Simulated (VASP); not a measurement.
# LaHg2 (P6/mmm) in VASP: a series of runs

Runs on LaHg2. Level: r2SCAN. Tasks: single point.

Program: VASP 6.6.1. These are calculated values, not measurements. Logs are shortened: lines on timing, memory, paths and dates and some standing lists are left out, and cuts for length are marked.

## Step 1: The cell of the first run

It takes space group P6/mmm (No. 191, hexagonal). The conventional cell has a = 5.033 Å, b = 5.033 Å, c = 3.617 Å, α = 90.00°, β = 90.00°, γ = 120.00°. Within 4.5 Å of La (site symmetry 6/mmm) lie 12 Hg at 3.42 Å and 2 La at 3.62 Å. Within 3.8 Å of Hg (site symmetry -6m2) lie 5 Hg at 2.91 to 3.62 Å and 6 La at 3.42 Å.

## Step 2: Single point, r2SCAN

POSCAR

```
LaHg2
1.0
    5.0333233699      0.0000000000      0.0000000000
   -2.5166616849      4.3589859038      0.0000000000
    0.0000000000      0.0000000000      3.6172212217
La Hg
1 2
Direct
    0.0000000000      0.0000000000      0.0000000000
    0.3333333333      0.6666666667      0.5000000000
    0.6666666667      0.3333333333      0.5000000000
```

INCAR.step1

```
SYSTEM = LaHg2
PREC     = Accurate       ! precision mode
ENCUT    = 520            ! plane-wave cutoff, eV
ISMEAR   = -1             ! smearing method
SIGMA    = 0.1            ! smearing width, eV
LREAL    = .False.        ! projectors in reciprocal space
LASPH    = .True.         ! aspherical terms in the spheres
NELM     = 100            ! most SCF steps
NBANDS   = 24             ! bands
GGA      = PE             ! functional
ALGO     = Normal         ! electronic algorithm
EDIFF    = 1E-4           ! SCF threshold, eV
LWAVE    = .True.         ! write WAVECAR
LCHARG   = .False.        ! write CHGCAR
```

INCAR.step2

```
SYSTEM = LaHg2
PREC     = Accurate       ! precision mode
ENCUT    = 520            ! plane-wave cutoff, eV
EDIFF    = 1E-7           ! SCF threshold, eV
ISMEAR   = -1             ! smearing method
SIGMA    = 0.1            ! smearing width, eV
LREAL    = .False.        ! projectors in reciprocal space
LASPH    = .True.         ! aspherical terms in the spheres
NELM     = 100            ! most SCF steps
ALGO     = Normal         ! electronic algorithm
ISIF     = 2              ! what is computed and relaxed
LWAVE    = .False.        ! write WAVECAR
LCHARG   = .False.        ! write CHGCAR
METAGGA  = R2SCAN         ! meta-GGA
LMIXTAU  = .True.       
NBANDS   = 24             ! bands
ISTART   = 1
```

KPOINTS

```
Automatic mesh
0
Gamma
  7 7 9
  0 0 0
```

Potentials or basis: VASP PAW PBE potentials, release 64 (La, Hg).

Run with:

```bash
$ cat potpaw_PBE.64/La/POTCAR potpaw_PBE.64/Hg/POTCAR > POTCAR
$ cp INCAR.step1 INCAR
$ mpirun -np 1 vasp_std > vasp.out
$ cp INCAR.step2 INCAR
$ mpirun -np 1 vasp_std > vasp.out
```

OUTCAR:

```text
SYSTEM = LaHg2
   PREC = Accurate
   ENCUT = 520
   EDIFF = 1E-7
   ISMEAR = -1
   LREAL = .False.
   LASPH = .True.
   NELM = 100
   ISIF = 2
   METAGGA = R2SCAN
   ISTART = 1

 ion  position               nearest neighbor table
   1  0.000  0.000  0.000-   2 3.42   3 3.42   2 3.42   3 3.42   2 3.42   2 3.42   3 3.42   3 3.42
                             3 3.42   3 3.42   2 3.42   2 3.42
   2  0.333  0.667  0.500-   3 2.91   3 2.91   3 2.91   1 3.42   1 3.42   1 3.42   1 3.42   1 3.42
                             1 3.42
   3  0.667  0.333  0.500-   2 2.91   2 2.91   2 2.91   1 3.42   1 3.42   1 3.42   1 3.42   1 3.42
                             1 3.42

  LATTYP: Found a hexagonal cell.
 ALAT       =     5.0333233699
 C/A-ratio  =     0.7186546454

  Lattice vectors:

 A1 = (   5.0333233699,   0.0000000000,   0.0000000000)
 A2 = (  -2.5166616849,   4.3589859038,   0.0000000000)
 A3 = (   0.0000000000,   0.0000000000,   3.6172212217)

Analysis of symmetry for initial positions (statically):
=====================================================================
 Subroutine PRICEL returns:
 Original cell was already a primitive cell.

 Routine SETGRP: Setting up the symmetry group for a
 hexagonal supercell.

 Subroutine GETGRP returns: Found 24 space group operations
 (whereof 24 operations were pure point group operations)
 out of a pool of 24 trial point group operations.

The static configuration has the point symmetry D_6h.

Analysis of symmetry for dynamics (positions and initial velocities):
=====================================================================
 Subroutine PRICEL returns:
 Original cell was already a primitive cell.

 Routine SETGRP: Setting up the symmetry group for a
 hexagonal supercell.

 Subroutine GETGRP returns: Found 24 space group operations
 (whereof 24 operations were pure point group operations)
 out of a pool of 24 trial point group operations.

The dynamic configuration has the point symmetry D_6h.

 Subroutine INISYM returns: Found 24 space group operations
 (whereof 24 operations are pure point group operations),
 and found     1 'primitive' translations

----------------------------------------------------------------------------------------

                                     Primitive cell

  volume of cell :      79.3625

  direct lattice vectors                    reciprocal lattice vectors
     5.033323370  0.000000000  0.000000000     0.198675890  0.114705579  0.000000000
    -2.516661685  4.358985904  0.000000000     0.000000000  0.229411157  0.000000000
     0.000000000  0.000000000  3.617221222     0.000000000  0.000000000  0.276455306

  length of vectors
     5.033323370  5.033323370  3.617221222     0.229411157  0.229411157  0.276455306

  position of ions in fractional coordinates (direct lattice)
     0.000000000  0.000000000  0.000000000
     0.333333333  0.666666667  0.500000000
     0.666666667  0.333333333  0.500000000

  ion indices of the primitive-cell ions
   primitive index   ion index
                 1           1
                 2           2
                 3           3

----------------------------------------------------------------------------------------

 KPOINTS: Automatic mesh

Automatic generation of k-mesh.
 Grid dimensions read from file:
 generate k-points for:    7    7    9

 Generating k-lattice:

  Cartesian coordinates                     Fractional coordinates (reciprocal lattice)
     0.028382270  0.016386511  0.000000000     0.142857143  0.000000000  0.000000000
     0.000000000  0.032773022  0.000000000     0.000000000  0.142857143  0.000000000
     0.000000000  0.000000000  0.030717256     0.000000000  0.000000000  0.111111111

  Length of vectors
     0.032773022  0.032773022  0.030717256

  Shift w.r.t. Gamma in fractional coordinates (k-lattice)
     0.000000000  0.000000000  0.000000000

 Subroutine IBZKPT returns following result:
 ===========================================

 Found     40 irreducible k-points:

 Following reciprocal coordinates:
            Coordinates               Weight
  0.000000  0.000000  0.000000      1.000000
  0.142857  0.000000  0.000000      6.000000
  0.285714 -0.000000  0.000000      6.000000
  0.428571 -0.000000  0.000000      6.000000
  0.142857  0.142857  0.000000      6.000000
  0.285714  0.142857  0.000000     12.000000
[... 16 lines left out ...]
  0.428571  0.142857  0.222222     12.000000
  0.285714  0.285714  0.222222     12.000000
 [... further k-points ...]
   k-points           NKPTS =     40   k-points in BZ     NKDIM =     40   number of bands    NBANDS=     24
   number of dos      NEDOS =    301   number of ions     NIONS =      3
   total plane-waves  NPLWV =  44800
   dimension x,y,z NGX =    40 NGY =   40 NGZ =   28
   dimension x,y,z NGXF=    80 NGYF=   80 NGZF=   56
   ions per type =               1   2
   NGX,Y,Z   is equivalent  to a cutoff of  13.21, 13.21, 12.87 a.u.
   NGXF,Y,Z  is equivalent  to a cutoff of  26.42, 26.42, 25.74 a.u.
 SYSTEM =  LaHg2
   PREC   = accura    normal or accurate (medium, high low for compatibility)
   ISTART =      1    job   : 0-new  1-cont  2-samecut
   ICHARG =      0    charge: 1-file 2-atom 10-const
   ISPIN  =      1    spin polarized calculation?
   LNONCOLLINEAR =      F non collinear calculations
   LSORBIT =      F    spin-orbit coupling
   LASPH  =      T    aspherical Exc in radial PAW
   ENCUT  =  520.0 eV  38.22 Ry    6.18 a.u.   9.36  9.36  6.73*2*pi/ulx,y,z
   NELM   =    100;   NELMIN=  2; NELMDL=  0     # of ELM steps
   EDIFF  = 0.1E-06   stopping-criterion for ELM
   LREAL  =      F    real-space projection
   EDIFFG = 0.1E-05   stopping-criterion for IOM
   NSW    =      0    number of steps for IOM
   IBRION =     -1    ionic relax: 0-MD 1-quasi-New 2-CG
   NFREE  =      0    steps in history (QN), initial steepest desc. (CG)
   ISIF   =      2    stress and relaxation
   ISYM   =      2    0-nonsym 1-usesym 2-fastsym
   POTIM  = 0.5000    time-step for ionic-motion
   TEBEG  =    0.0;   TEEND  =   0.0 temperature during run
   PSTRESS=    0.0 pullay stress
   NELECT =      35.0000    total number of electrons
   NUPDOWN=      -1.0000    fix difference up-down
   EMIN   =  10.00;   EMAX   =-10.00  energy-range for DOS
   EFERMI =   0.00;   METHOD = LEGACY
   ISMEAR =    -1;   SIGMA  =   0.10  broadening in eV -4-tet -1-fermi 0-gaus
   EFERMI_NEDOS =   21; number of points for ismear=-14 and -15
   IALGO  =     38    algorithm
   IMIX   =      4    mixing-type and parameters
     AMIX     =   0.40;   BMIX     =  1.00
     AMIX_MAG =   1.60;   BMIX_MAG =  1.00
  volume/ion in A,a.u.               =      26.45       178.52
  Fermi-wavevector in a.u.,A,eV,Ry     =   1.246118  2.354821 21.127253  1.552809
  Thomas-Fermi vector in A             =   2.380309
   LORBIT       =      0    0 simple, 1 ext, 2 COOP (PROOUT), +10 PAW based schemes
   METAGGA = R2SCAN    functional components
   LHFCALC =     F    Hartree Fock is set to
   AEXX    =    0.0000 exact exchange contribution
   IVDW    =     0    specifies the selected vdW correction
   LEPSILON=     F    determine dielectric tensor
   LRPA    =     F    only Hartree local field effects (RPA)
 non-spin polarized calculation
  energy-cutoff  :      520.00
  volume of cell :       79.36
 maximum number of plane-waves:      2173
 NGX is ok and might be reduce to    40
   NGX = 19   NGY = 19   NGZ = 13

 number of electron      34.9999995 magnetization

 Free energy of the ion-electron system (eV)
  ---------------------------------------------------
  ext. energy  EPLUGINS =         0.00000000
  ---------------------------------------------------
  free energy    TOTEN  =      -130.23661949 eV

  energy without entropy =     -130.16815170  energy(sigma->0) =     -130.20238560

 E-fermi :   5.8490     XC(G=0): -11.2752

 val. band max:        5.7906640582   @ k =   0.2857   0.1429   0.4444
 cond. band min:       5.8563671829   @ k =   0.1429   0.1429   0.3333
 fundamental gap:      0.0657031246
 Fermi energy:         5.8489787251

 k-point     1 :       0.0000    0.0000    0.0000
  band No.  band energies     occupation
      1     -28.6372      2.00000
      2     -11.9216      2.00000
      3     -11.9216      2.00000
      4     -11.4547      2.00000
      5      -3.0371      2.00000
      6      -2.2721      2.00000
[... 16 lines left out ...]
     23       7.8255      0.00000
     24       7.8827      0.00000

 k-point     2 :       0.1429    0.0000    0.0000
  band No.  band energies     occupation
      1     -28.6363      2.00000
      2     -11.9435      2.00000
      3     -11.9233      2.00000
      4     -11.4554      2.00000
      5      -2.8948      2.00000
      6      -2.2880      2.00000
[... 16 lines left out ...]
     23       7.8280      0.00000
     24       7.8667      0.00000

 k-point     3 :       0.2857   -0.0000    0.0000
  band No.  band energies     occupation
      1     -28.6345      2.00000
      2     -11.9907      2.00000
      3     -11.9272      2.00000
      4     -11.4570      2.00000
      5      -2.7093      2.00000
      6      -2.4996      2.00000
[... 16 lines left out ...]
     23       7.8385      0.00000
     24       7.8552      0.00000

 k-point     4 :       0.4286   -0.0000    0.0000
  band No.  band energies     occupation
      1     -28.6330      2.00000
      2     -12.0265      2.00000
      3     -11.9303      2.00000
      4     -11.4583      2.00000
      5      -2.8095      2.00000
      6      -2.5633      2.00000
[... 16 lines left out ...]
     23       7.8935      0.00000
     24       7.8940      0.00000

 k-point     5 :       0.1429    0.1429    0.0000
  band No.  band energies     occupation
      1     -28.6350      2.00000
      2     -11.9744      2.00000
      3     -11.9295      2.00000
      4     -11.4565      2.00000
      5      -2.7302      2.00000
      6      -2.4911      2.00000
[... 451 lines left out ...]
 k-point    22 :       0.2857    0.1429    0.2222
  band No.  band energies     occupation
      1     -28.5922      2.00000
      2     -11.9385      2.00000
      3     -11.8990      2.00000
      4     -11.8859      2.00000
      5      -2.7772      2.00000
      6      -2.5153      2.00000
[... 16 lines left out ...]
     23       7.7645      0.00000
     24       7.7871      0.00000

 k-point    23 :       0.4286    0.1429    0.2222
  band No.  band energies     occupation
      1     -28.5916      2.00000
      2     -11.9478      2.00000
      3     -11.8992      2.00000
      4     -11.8906      2.00000
      5      -2.8001      2.00000
      6      -2.5502      2.00000
[... 16 lines left out ...]
     23       7.7777      0.00000
     24       7.7830      0.00000

 k-point    24 :       0.2857    0.2857    0.2222
  band No.  band energies     occupation
      1     -28.5914      2.00000
      2     -11.9347      2.00000
      3     -11.9089      2.00000
      4     -11.8976      2.00000
      5      -2.8219      2.00000
      6      -2.4936      2.00000
[... 16 lines left out ...]
     23       7.7934      0.00000
     24       7.8081      0.00000

 [... further k-points ...]
[... 5 lines left out ...]
  --------------------------------------------------------------------------------------
  -------------------------------------------------------------------------------------
  Total        0.1326125      0.1326125      0.0632149      0.0000000     -0.0000000      0.0000000
  in kB        2.6771934      2.6771934      1.2761878      0.0000000     -0.0000000      0.0000000
  external PRESSURE =       2.2101915 kB  Pullay stress =       0.0000000 kB

 VOLUME and BASIS-vectors are now :
 -----------------------------------------------------------------------------
  energy-cutoff  :      520.00
  volume of cell :       79.36
      direct lattice vectors                 reciprocal lattice vectors
     5.033323370  0.000000000  0.000000000     0.198675890  0.114705579  0.000000000
    -2.516661685  4.358985904  0.000000000     0.000000000  0.229411157  0.000000000
     0.000000000  0.000000000  3.617221222     0.000000000  0.000000000  0.276455306

 POSITION                                       TOTAL-FORCE (eV/Angst)
 -----------------------------------------------------------------------------------
      0.00000      0.00000      0.00000         0.000000      0.000000     -0.000000
     -0.00000      2.90599      1.80861        -0.000000      0.000000      0.000000
      2.51666      1.45300      1.80861         0.000000      0.000000     -0.000000
 -----------------------------------------------------------------------------------
    total drift:                               -0.000000     -0.000000      0.000000

  FREE ENERGIE OF THE ION-ELECTRON SYSTEM (eV)
  ---------------------------------------------------
  free  energy   TOTEN  =      -130.2366194893 eV

  energy  without entropy=     -130.1681517028  energy(sigma->0) =     -130.20238560
```

Run time: 14 min. Hardware: 1 thread of Oxide Virtual Turin-like, shared host; peak memory 0.24 GiB.

What came out:

```
Free energy            : -130.2366 eV
Pressure               : 0.2 GPa
Band gap on the k mesh : zero (an odd number of electrons rules out a gap without spin polarisation)
```

Levels at points of the mesh, in eV from the Fermi level:
| k point | band 13 | band 14 | band 15 | band 16 | band 17 | band 18 | band 19 | band 20 | band 21 | band 22 |
| --- | --- | --- | --- | --- | --- | --- | --- | --- | --- | --- |
| (0.00, 0.00, 0.00) | -7.59 | -7.21 | -7.21 | -1.10 | -1.10 | -0.65 | -0.20 | 1.66 | 1.66 | 1.88 |

Caveat: the PAW data sets were made with another functional, which shifts forces and pressure a little; spin-orbit coupling is left out, which moves the levels of the heavy elements.

## Step 3: Single point, r2SCAN

This run uses another cell than the first one, of 24.87 Å³/atom.

POSCAR

```
LaHg2
1.0
    4.9305736522      0.0000000029      0.0000000000
   -2.4652868286      4.2700020366      0.0000000000
    0.0000000000      0.0000000000      3.5433796600
La Hg
1 2
Direct
    0.0000000000      0.0000000000      0.0000000000
    0.3333333333      0.6666666667      0.5000000000
    0.6666666667      0.3333333333      0.5000000000
```

INCAR.step1

```
PREC = Accurate ; ENCUT = 520
ISMEAR = -1 ; SIGMA = 0.1
LREAL = False ; LASPH = True
NELM = 60 ; NBANDS = 24
GGA = PE ; ALGO = Normal
EDIFF = 1E-4 ; LWAVE = True
LCHARG = False
```

INCAR.step2

```
PREC = Accurate ; ENCUT = 520
EDIFF = 1E-7 ; ISMEAR = -1
SIGMA = 0.1 ; LREAL = False
LASPH = True ; NELM = 60
ALGO = Normal ; ISIF = 2
LWAVE = False ; LCHARG = False
METAGGA = R2SCAN ; LMIXTAU = True
NBANDS = 24 ; ISTART = 1
```

KPOINTS

```
regular mesh
0
Gamma
  8 8 9
```

Potentials or basis: VASP PAW PBE potentials, release 64 (La, Hg).

Run with:

```bash
$ cat potpaw_PBE.64/La/POTCAR potpaw_PBE.64/Hg/POTCAR > POTCAR
$ cp INCAR.step1 INCAR
$ mpirun -np 1 vasp_std > vasp.out
$ cp INCAR.step2 INCAR
$ mpirun -np 1 vasp_std > vasp.out
```

Wall time 19 min (1 thread of Oxide Virtual Turin-like, shared host); peak memory 0.25 GiB.

Results (log left out):

```
Free energy            : -130.1584 eV
Pressure               : 5.0 GPa
Band gap on the k mesh : zero (an odd number of electrons rules out a gap without spin polarisation)
```

Stress tensor (GPa, compression positive):
```
5.63 0.00 0.00
0.00 5.63 0.00
0.00 0.00 3.67
```

Levels at points of the mesh, in eV from the Fermi level:
```csv
k point,band 14,band 15,band 16,band 17,band 18,band 19,band 20,band 21
"(0.00, 0.00, 0.00)",-7.32,-7.32,-1.24,-1.24,-0.50,-0.22,1.82,1.82
"(0.50, 0.00, 0.00)",-7.10,-5.75,-5.55,-0.43,-0.20,1.84,1.90,2.01
```

Caveat: the cell stands under pressure; the PAW data sets were made with another functional, which shifts forces and pressure a little; spin-orbit coupling is left out, which moves the levels of the heavy elements.

(Part 1 of 2 ends here.)

The gap in the log of VASP goes by the Fermi energy; the results here count the filled bands.